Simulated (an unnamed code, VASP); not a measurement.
**TiO2 (Rutile) in two plane-wave programs**

One calculation is typed for both programs; each brings its own data sets and cutoff. How far apart do they land?

Program: the unnamed code. Level of theory: plane waves, with VASP 6.6.1 beside it; single point at PBE. Results are calculated unless marked as measured.

**1. Starting point**

The structure is tetragonal, space group P4_2/mnm (No. 136). Conventional cell: a = 4.592 Å, b = 4.592 Å, c = 2.957 Å, α = 90.00°, β = 90.00°, γ = 90.00°. Nearest to Ti lie 6 O at 1.95 to 1.98 Å. Nearest to O lie 3 Ti at 1.95 to 1.98 Å. Farther neighbours and most contacts between anions are not listed.

Structure file:

```cif
data_structure
_symmetry_space_group_name_H-M 'P 1'
_symmetry_Int_Tables_number 1
_cell_length_a 4.5922
_cell_length_b 4.5922
_cell_length_c 2.9574
_cell_angle_alpha 90.000
_cell_angle_beta 90.000
_cell_angle_gamma 90.000
_cell_volume 62.37
loop_
_atom_site_label
_atom_site_type_symbol
_atom_site_fract_x
_atom_site_fract_y
_atom_site_fract_z
_atom_site_occupancy
Ti1 Ti 0.50000 0.50000 0.50000 1
Ti2 Ti 0.00000 0.00000 0.00000 1
O3 O 0.80496 0.19504 0.50000 1
O4 O 0.69504 0.69504 0.00000 1
O5 O 0.19504 0.80496 0.50000 1
O6 O 0.30496 0.30496 0.00000 1
```

**2. VASP: single point, PBE**

With cell and atoms fixed, the geometry can't cause a difference; cores, projectors, grids and the points listed under the comparison can.

Lines of VASP's logs that name or quote its potential files are left out.

INCAR

```
SYSTEM = TiO2
PREC = Accurate
ENCUT = 520
EDIFF = 1E-07
NELM = 100
ISMEAR = 0
SIGMA = 0.01
LREAL = .FALSE.
ALGO = Normal
GGA = PE
NBANDS = 30
LASPH = .TRUE.
LORBIT = 11
LWAVE = .FALSE.
LCHARG = .FALSE.
KPAR = 4
```

POSCAR

```
TiO2
1.0
    4.5922000000      0.0000000000      0.0000000000
    0.0000000000      4.5922000000      0.0000000000
    0.0000000000      0.0000000000      2.9574000000
Ti O
2 4
Direct
    0.5000000000      0.5000000000      0.5000000000
    0.0000000000      0.0000000000      0.0000000000
    0.8049600000      0.1950400000      0.5000000000
    0.6950400000      0.6950400000      0.0000000000
    0.1950400000      0.8049600000      0.5000000000
    0.3049600000      0.3049600000      0.0000000000
```

KPOINTS

```
Automatic mesh
0
Gamma
4 4 6
0 0 0
```

Potentials, in the order of the species: Ti_sv and O (PBE family, release 64).

Command:

```sh
$ mpirun -np 4 vasp_std
```

Numbers of over 12 decimals in the logs are rounded to 6 here.

The program printed:

```text
[banner, memory and clock lines left out]
running    4 mpi-ranks, on    1 nodes
 distrk:  each k-point on    1 cores,    4 groups
 distr:  one band on    1 cores,    1 groups

 POSCAR found type information on POSCAR TiO
 POSCAR found :  2 types and       6 ions
 LDA part: xc-table for (Slater+PW92), standard interpolation
 POSCAR, INCAR and KPOINTS ok, starting setup
 FFT: planning ... GRIDC
 FFT: planning ... GRID_SOFT
 FFT: planning ... GRID
 WAVECAR not read
 entering main loop
       N       E                     dE             d eps       ncg     rms          rms(c)
DAV:   1     0.673284241416E+03    0.67328E+03   -0.24747E+04  1440   0.190E+03
DAV:   2     0.395677846693E+02   -0.63372E+03   -0.59706E+03  1576   0.555E+02
DAV:   3    -0.661443141456E+02   -0.10571E+03   -0.10428E+03  2158   0.207E+02
DAV:   4    -0.709102915787E+02   -0.47660E+01   -0.47601E+01  1932   0.438E+01
DAV:   5    -0.711176406949E+02   -0.20735E+00   -0.20731E+00  2000   0.740E+00    0.315E+01
DAV:   6    -0.540962896626E+02    0.17021E+02   -0.10255E+02  1752   0.974E+01    0.116E+01
DAV:   7    -0.538478565463E+02    0.24843E+00   -0.15104E+01  1744   0.325E+01    0.820E+00
DAV:   8    -0.537241586818E+02    0.12370E+00   -0.30514E+00  1690   0.172E+01    0.358E+00
DAV:   9    -0.536351931410E+02    0.88966E-01   -0.72699E-01  1828   0.760E+00    0.106E+00
DAV:  10    -0.536449968406E+02   -0.98037E-02   -0.78475E-02  1766   0.218E+00    0.489E-01
DAV:  11    -0.536411841789E+02    0.38127E-02   -0.19266E-02  1780   0.997E-01    0.646E-02
DAV:  12    -0.536412917220E+02   -0.10754E-03   -0.17798E-03  1638   0.463E-01    0.992E-02
DAV:  13    -0.536411869558E+02    0.10477E-03   -0.34080E-04  1700   0.195E-01    0.164E-02
DAV:  14    -0.536411937415E+02   -0.67857E-05   -0.66417E-05  1958   0.721E-02    0.201E-02
DAV:  15    -0.536411907342E+02    0.30073E-05   -0.25896E-05  1850   0.530E-02    0.225E-03
DAV:  16    -0.536411907251E+02    0.90185E-08   -0.10490E-06  1834   0.105E-02    0.159E-03
DAV:  17    -0.536411908516E+02   -0.12645E-06   -0.10280E-07   984   0.329E-03    0.228E-04
DAV:  18    -0.536411908613E+02   -0.97352E-08   -0.45500E-08   762   0.153E-03
   1 F= -.53641191E+02 E0= -.53641191E+02  d E =-.177828E-36
```

From OUTCAR (step 2):

```text
ion  position               nearest neighbor table
   1  0.500  0.500  0.500-   4 1.95   6 1.95   4 1.95   6 1.95   5 1.98   3 1.98
   2  0.000  0.000  0.000-   3 1.95   5 1.95   3 1.95   5 1.95   4 1.98   6 1.98
   3  0.805  0.195  0.500-   2 1.95   2 1.95   1 1.98
   4  0.695  0.695  0.000-   1 1.95   1 1.95   2 1.98
   5  0.195  0.805  0.500-   2 1.95   2 1.95   1 1.98
   6  0.305  0.305  0.000-   1 1.95   1 1.95   2 1.98

  LATTYP: Found a simple tetragonal cell.
 ALAT       =     4.5922000000
 C/A-ratio  =     0.6440050520

 Subroutine GETGRP returns: Found 16 space group operations
 (whereof  8 operations were pure point group operations)

The static configuration has the point symmetry D_2h.
 The point group associated with its full space group is D_4h.

 Found     24 irreducible k-points:

   k-points           NKPTS =     24   k-points in BZ     NKDIM =     24   number of bands    NBANDS=     30

   dimension x,y,z NGX =    36 NGY =   36 NGZ =   24
   dimension x,y,z NGXF=    72 NGYF=   72 NGZF=   48

   ENCUT  =  520.0 eV  38.22 Ry    6.18 a.u.   8.54  8.54  5.50*2*pi/ulx,y,z

   NELECT =      48.0000    total number of electrons

 k-points in reciprocal lattice and weights: Automatic mesh
   0.00000000  0.00000000  0.00000000       0.010
   0.25000000  0.00000000  0.00000000       0.042
   0.50000000  0.00000000  0.00000000       0.021
   0.25000000  0.25000000  0.00000000       0.042
   0.50000000  0.25000000  0.00000000       0.042
   0.50000000  0.50000000  0.00000000       0.010
   0.00000000  0.00000000  0.16666667       0.021
   0.25000000  0.00000000  0.16666667       0.083
   0.50000000  0.00000000  0.16666667       0.042
[...]
0.50000000  0.25000000  0.50000000       0.042
   0.50000000  0.50000000  0.50000000       0.010

 average (electrostatic) potential at core
       1 -76.1903       2 -76.1903       3 -69.2857       4 -69.2857       5 -69.2857
       6 -69.2857

 E-fermi :   4.9469

 k-point     1 :       0.0000    0.0000    0.0000
  band No.  band energies     occupation
    ...
     20       2.8776      2.00000
     21       4.1568      2.00000
     22       4.4163      2.00000
     23       4.4163      2.00000
     24       4.8603      2.00000
     25       6.7304      0.00000
     26       7.0396      0.00000
     27       7.2650      0.00000
     28       7.3550      0.00000
     29       7.3550      0.00000
    ...

 k-point     2 :       0.2500    0.0000    0.0000
  band No.  band energies     occupation
    ...
     20       2.9223      2.00000
     21       3.4303      2.00000
     22       3.7976      2.00000
     23       4.0408      2.00000
     24       4.6280      2.00000
     25       7.0292      0.00000
     26       7.3631      0.00000
     27       7.5804      0.00000
     28       7.6503      0.00000
     29       7.6684      0.00000
    ...

 k-point     3 :       0.5000    0.0000    0.0000
  band No.  band energies     occupation
    ...
     20       1.8205      2.00000
     21       3.2191      2.00000
     22       3.2191      2.00000
     23       4.1150      2.00000
     24       4.1150      2.00000
     25       7.4069      0.00000
     26       7.4069      0.00000
     27       7.8758      0.00000
     28       7.8758      0.00000
     29       8.4234      0.00000
    ...

  Total        2.4262751      2.4262751      2.2498039     -0.0000000      0.0000000      0.0000000
  in kB       62.3302648     62.3302648     57.7967736     -0.0000000      0.0000000      0.0000000
  external PRESSURE =      60.8191011 kB  Pullay stress =       0.0000000 kB

  energy-cutoff  :      520.00
  volume of cell :       62.37
      direct lattice vectors                 reciprocal lattice vectors
     4.592200000  0.000000000  0.000000000     0.217760550  0.000000000  0.000000000
     0.000000000  4.592200000  0.000000000     0.000000000  0.217760550  0.000000000
     0.000000000  0.000000000  2.957400000     0.000000000  0.000000000  0.338134848

 POSITION                                       TOTAL-FORCE (eV/Angst)
 -----------------------------------------------------------------------------------
      2.29610      2.29610      1.47870         0.000000      0.000000      0.000000
      0.00000      0.00000      0.00000         0.000000      0.000000      0.000000
      3.69654      0.89566      1.47870        -0.088800      0.088800     -0.000000
      3.19176      3.19176      0.00000         0.088800      0.088800     -0.000000
      0.89566      3.69654      1.47870         0.088800     -0.088800      0.000000
      1.40044      1.40044      0.00000        -0.088800     -0.088800      0.000000
 -----------------------------------------------------------------------------------
    total drift:                                0.000000      0.000000     -0.000000

  FREE ENERGIE OF THE ION-ELECTRON SYSTEM (eV)
  ---------------------------------------------------
  free  energy   TOTEN  =       -53.6411908613 eV

  energy  without entropy=      -53.6411908613  energy(sigma->0) =      -53.64119086

 total charge
# of ion       s       p       d       tot
------------------------------------------
    1        2.222   6.302   1.718  10.243
    2        2.222   6.302   1.718  10.243
    3        1.573   3.504   0.000   5.077
    4        1.573   3.504   0.000   5.077
    5        1.573   3.504   0.000   5.077
    6        1.573   3.504   0.000   5.077
--------------------------------------------------
tot         10.737  26.618   3.437  40.792

[... 3 further parts left out ...]
```

This run has no spin polarisation, although Ti can carry a moment.

**3. The unnamed code: single point, PBE**

The unnamed code runs on its default PAW (the set named soft_2) files.

The same cell, functional, mesh and smearing now go to the unnamed code, which takes its cutoff from its data sets.

input.yaml

```yaml
crystal:
  lattice:
    - [4.5922, 0.0, 0.0]
    - [0.0, 4.5922, 0.0]
    - [0.0, 0.0, 2.9574]
  atoms:
    - { symbol: Ti, position: [0.5, 0.5, 0.5] }
    - { symbol: Ti, position: [0.0, 0.0, 0.0] }
    - { symbol: O, position: [0.80496, 0.19504, 0.5] }
    - { symbol: O, position: [0.69504, 0.69504, 0.0] }
    - { symbol: O, position: [0.19504, 0.80496, 0.5] }
    - { symbol: O, position: [0.30496, 0.30496, 0.0] }
hamiltonian:
  xc: pbe
  pseudopotentials: { kind: paw }
kpoints:
  mp_grid: { grid: [4, 4, 6] }
scf:
  occupations: { method: gaussian, width: 0.01 }
  n_extra_bands: 5
output:
  forces: true
  stress: true
  eigenvalues: true
```

Command:

```sh
$ dft run input.yaml --threads 4 --pin off --max-ram 9216MiB --backend cpu --events-out ev --progress --plain --runs-dir out
```

The program printed:

```text
scf.n_extra_bands = 5 over 24 filled bands (N_el = 48.0): the run solves 29 bands
Engine: dft, aarch64-unknown-linux-gnu
Pseudopotentials: kind: paw
Pseudopotential: Ti, paw, valence charge 12, recommended cutoff 420 eV (normal), Ti.paw
Pseudopotential: O, paw, valence charge 6, recommended cutoff 420 eV (normal), O.paw
Functional definition: PBE
  parameter kappa = 0.804
  parameter beta = 0.066725
  exchange = pbe_x(kappa = kappa, mu = beta*pi^2/3)
  correlation = pbe_c(beta = beta)
Crystal: 6 atoms, lattice volume = 62.367 Å³
Basis set: ecut = 420 eV, 1217 PW (Γ), exchange–correlation on 64×64×40 points (8 copies of the dense FFT grid, shifted against one another)
Bands: 29, of which v1, the nominal top of the filled ones, is band 24 counted from 1 (23 counted from 0)
Symmetry: 16 space group operations
Space group: P42/mnm (ITA 136), of the structure as read, at distance tolerance 4.0e-5 Å
k-points: 24 of 96
Non-local potential: Ti, projectors of the file, l = 0: 3, l = 1: 2, l = 2: 3, l = 3: 1
Non-local potential: O, projectors of the file, l = 0: 2, l = 1: 2, l = 2: 1
PAW form: soft (Blöchl's): semilocal exchange-correlation on the pseudo side does not see the compensation charge
PAW one-centre angular grid: Ti, 590 points (default); XC on 64 Gauss nodes
PAW one-centre angular grid: O, 110 points (default); XC on 64 Gauss nodes
Initial density: superposition of atomic densities (neutral atoms: chi_scale 0, normalization atom), corrected by the library's trained network
Initial wavefunctions: pseudopotential atomic-orbital guess
Functional: x = pbe(κ = 0.804, μ = 0.219515), c = pbe(β = 0.066725)
SCF iter   1: F=—  HF=-7277.277553 eV  |F-HF|=—  |Δ(HF+E_count)|=         —  Δρ=2.13e-3  dr2=1.66e-3  ethr=1.77e-3  ⟨swp⟩=5.7  Hψ=2892  notcnv=0
preconditioner: auto → Resta (q_TF=auto, 2.612 Å⁻¹)  ε∞=9.2  [insulator: Δε(μ)=1.877 eV  Ē_g=9.271 eV  σ=0.010 eV  W_gap=1.00  n_scr=18 (ndim 8)  ℏωp=26.6 eV  f_vac=0.017  D(μ)=0.00/eV (n_scr^D=0)  ε∞_Penn≈9.2]
SCF iter   2: F=—  HF=-7277.278281 eV  |F-HF|=—  |Δ(HF+E_count)|=   7.28e-4  Δρ=1.26e-3  dr2=5.06e-4  ethr=3.45e-6  ⟨swp⟩=2.5  Hψ=1360  notcnv=0  defer=23
SCF iter   3: F=—  HF=-7277.278548 eV  |F-HF|=—  |Δ(HF+E_count)|=   2.67e-4  Δρ=6.31e-4  dr2=1.54e-4  ethr=1.05e-6  ⟨swp⟩=2.0  Hψ=1058  notcnv=0  defer=23
SCF iter   4: F=—  HF=-7277.278688 eV  |F-HF|=—  |Δ(HF+E_count)|=   1.40e-4  Δρ=1.11e-4  dr2=6.99e-6  ethr=3.20e-7  ⟨swp⟩=2.1  Hψ=1027  notcnv=0  defer=23
SCF iter   5: F=—  HF=-7277.278668 eV  |F-HF|=—  |Δ(HF+E_count)|=   1.98e-5  Δρ=3.22e-5  dr2=5.81e-7  ethr=1.46e-8  ⟨swp⟩=2.2  Hψ=1103  notcnv=0  defer=23
SCF iter   6: F=-7277.278668 eV  HF=-7277.278668 eV  |F-HF|=8.16e-8  |Δ(HF+E_count)|=   1.39e-7  Δρ=1.19e-5  dr2=8.65e-8  ethr=2.08e-10  ⟨swp⟩=7.1  Hψ=2913  notcnv=0
SCF 1 converged in 6 iterations: F = -7277.278668 eV  dr2 = 8.65e-8
  greatest PAW one-centre occupation: 0.999 electrons in one spin orbital (limit 2), on the Ti atom at site 1 (counted from 0), in its partial waves of l = 0
SCF converged after 6 iterations
Free energy (F): -7277.278668 eV
Harris-Foulkes:  -7277.278668 eV  (|F-HF|=8.16e-8)
Internal energy: -7277.278668 eV  (E = F + TS)
E sigma→0 (E₀):  -7277.278668 eV
Fermi energy:    10.097117 eV
--- Per-component energies (eV) ---
  E_band       = -390.221370
  E_kinetic    = 1247.537069
  E_local      = -3084.272638  (includes V_loc(G=0)·N_el)
  E_nonlocal   = 196.446376
  E_hartree    = 1175.039330
  E_xc         = -492.945661
  E_vxc        = -624.333957  (∫ρ·V_xc dr)
  E_paw        = -2721.998413  (= ΣΔE_a)
  E_vpaw       = -475.681063  (= ΣTr[D̂ρ^β])
  E_aug_tail   = 0.010094  (compensation charges beyond the density's cutoff)
  E_ewald      = -3597.094824
  E_smearing   = -0.000000  (= −TS)
  E_closure    = 0.000000  (closes the sum)
  Σ components = -7277.278668   (vs F -7277.278668, Δ=0.00e0)
--- Forces (eV/Å), atoms counted from 1 ---
  atom   1  Ti     0.00000000     0.00000000     0.00000000
  atom   2  Ti     0.00000000    -0.00000000     0.00000000
  atom   3  O     -0.06994714     0.06994714     0.00000000
  atom   4  O      0.06994714     0.06994714     0.00000000
  atom   5  O      0.06994714    -0.06994714     0.00000000
  atom   6  O     -0.06994714    -0.06994714     0.00000000
  max |Σ_I F_I| component: 1.39e-17 eV/Å
--- Stress (GPa, compression-positive) ---
        5.653005       0.000000       0.000000
        0.000000       5.653005       0.000000
        0.000000       0.000000       4.878754
  P = ⅓ Tr σ = 5.3949 GPa (53.949 kbar)
--- Band table (eV; the first three rows and the last of 24) ---
  k-point 0: bands = [... 20 lower, 8.4507, 8.7092, 8.7092, 9.1486, 11.0457, 11.3540, 11.5786, 11.6682, ... 1 higher]
  k-point 1: bands = [... 20 lower, 7.4614, 8.1880, 8.1880, 8.9889, 11.4298, 11.5699, 11.6117, 12.0017, ... 1 higher]
  k-point 2: bands = [... 20 lower, 7.1246, 7.5845, 7.5845, 8.1705, 11.5177, 11.8932, 12.3147, 12.5865, ... 1 higher]
  k-point 23: bands = [... 20 lower, 7.8714, 7.8714, 8.4791, 8.4791, 11.7612, 11.7612, 12.3801, 12.3801, ... 1 higher]
```

It took 1.3 s on 4 threads of Arm Neoverse N1, shared host; peak memory 0.36 GiB; 4.2 s of CPU time.

The run ends at a pressure of 5.39 GPa, with forces up to 0.099 eV/Å.

**4. Comparison**

Known differences besides the PAW data sets themselves: the cutoff is 420 eV in the unnamed code and 520 eV in VASP. Total energies have different zeros and are not compared.

Both answers:

```
              quantity  unnamed  VASP  difference
        pressure (GPa)    5.39   6.08       -0.69
gap on the k mesh (eV)   1.897  1.870      +0.027
```

Forces (eV/Å; atoms numbered as in POSCAR):

```
atom        unnamed x, y, z           VASP x, y, z
 Ti1    0.000, 0.000, 0.000    0.000, 0.000, 0.000
 Ti2    0.000, 0.000, 0.000    0.000, 0.000, 0.000
  O3   -0.070, 0.070, 0.000   -0.089, 0.089, 0.000
  O4    0.070, 0.070, 0.000    0.089, 0.089, 0.000
  O5   0.070, -0.070, 0.000   0.089, -0.089, 0.000
  O6  -0.070, -0.070, 0.000  -0.089, -0.089, 0.000
```

The forces differ by 13 meV/Å r.m.s., which is 21.2 % of the r.m.s. force of 0.06 eV/Å (both taken over all components). The unnamed code's pressure holds a Pulay correction of 0.73 GPa; VASP's holds none.

**5. What moves the difference**

The difference is large enough to ask for its cause, so further runs change the set-up of one program at a time, as the table lists.

```
                                        run  r.m.s. force difference (meV/Å)
                                   as above                               13
         unnamed's all-electron LAPW method                               13
   unnamed's larger PAW set (cutoff 910 eV)                               13
norm-conserving potentials (cutoff 1240 eV)                               14
```

Wall times of the further runs, in the table's order: the unnamed code 26 s, the unnamed code 5.8 s and the unnamed code 5.8 s, on 4 threads of Arm Neoverse N1, shared host.

**6. Summary of results**

```
r.m.s. force difference (single point, PBE) : 13 meV/Å
difference in pressure (single point, PBE)  : -0.69 GPa
```

What this shows: The r.m.s. force difference is 13 meV/Å (single point, PBE), at about the 12 meV/Å picked in this series as the mark of a large difference. For single point, PBE: no further run halves the r.m.s. force difference; only the unnamed code's side was varied, and the unnamed code's runs with other potentials lie closer to each other than to VASP, which for this quantity points to VASP's side; this was not tested here. The all-electron run, which needs no data set, lies 13 meV/Å from VASP, against 13 for the unnamed code's PAW result. Differences of this kind measure data sets and numerical settings, not the functional's error against experiment.

[Lines on the potential files, build, host, timing and source positions are cut from VASP's logs without a mark.]

[Logs are printed without paths, hosts, clocks, repeated set-up lines and the standing remarks that a program may print on its own settings, such as how far it seeks lower states.]

[Hosts, paths, dates, database ids (printed as entryN), source tags and the programs' standing remarks are cut or masked in the printed files.]
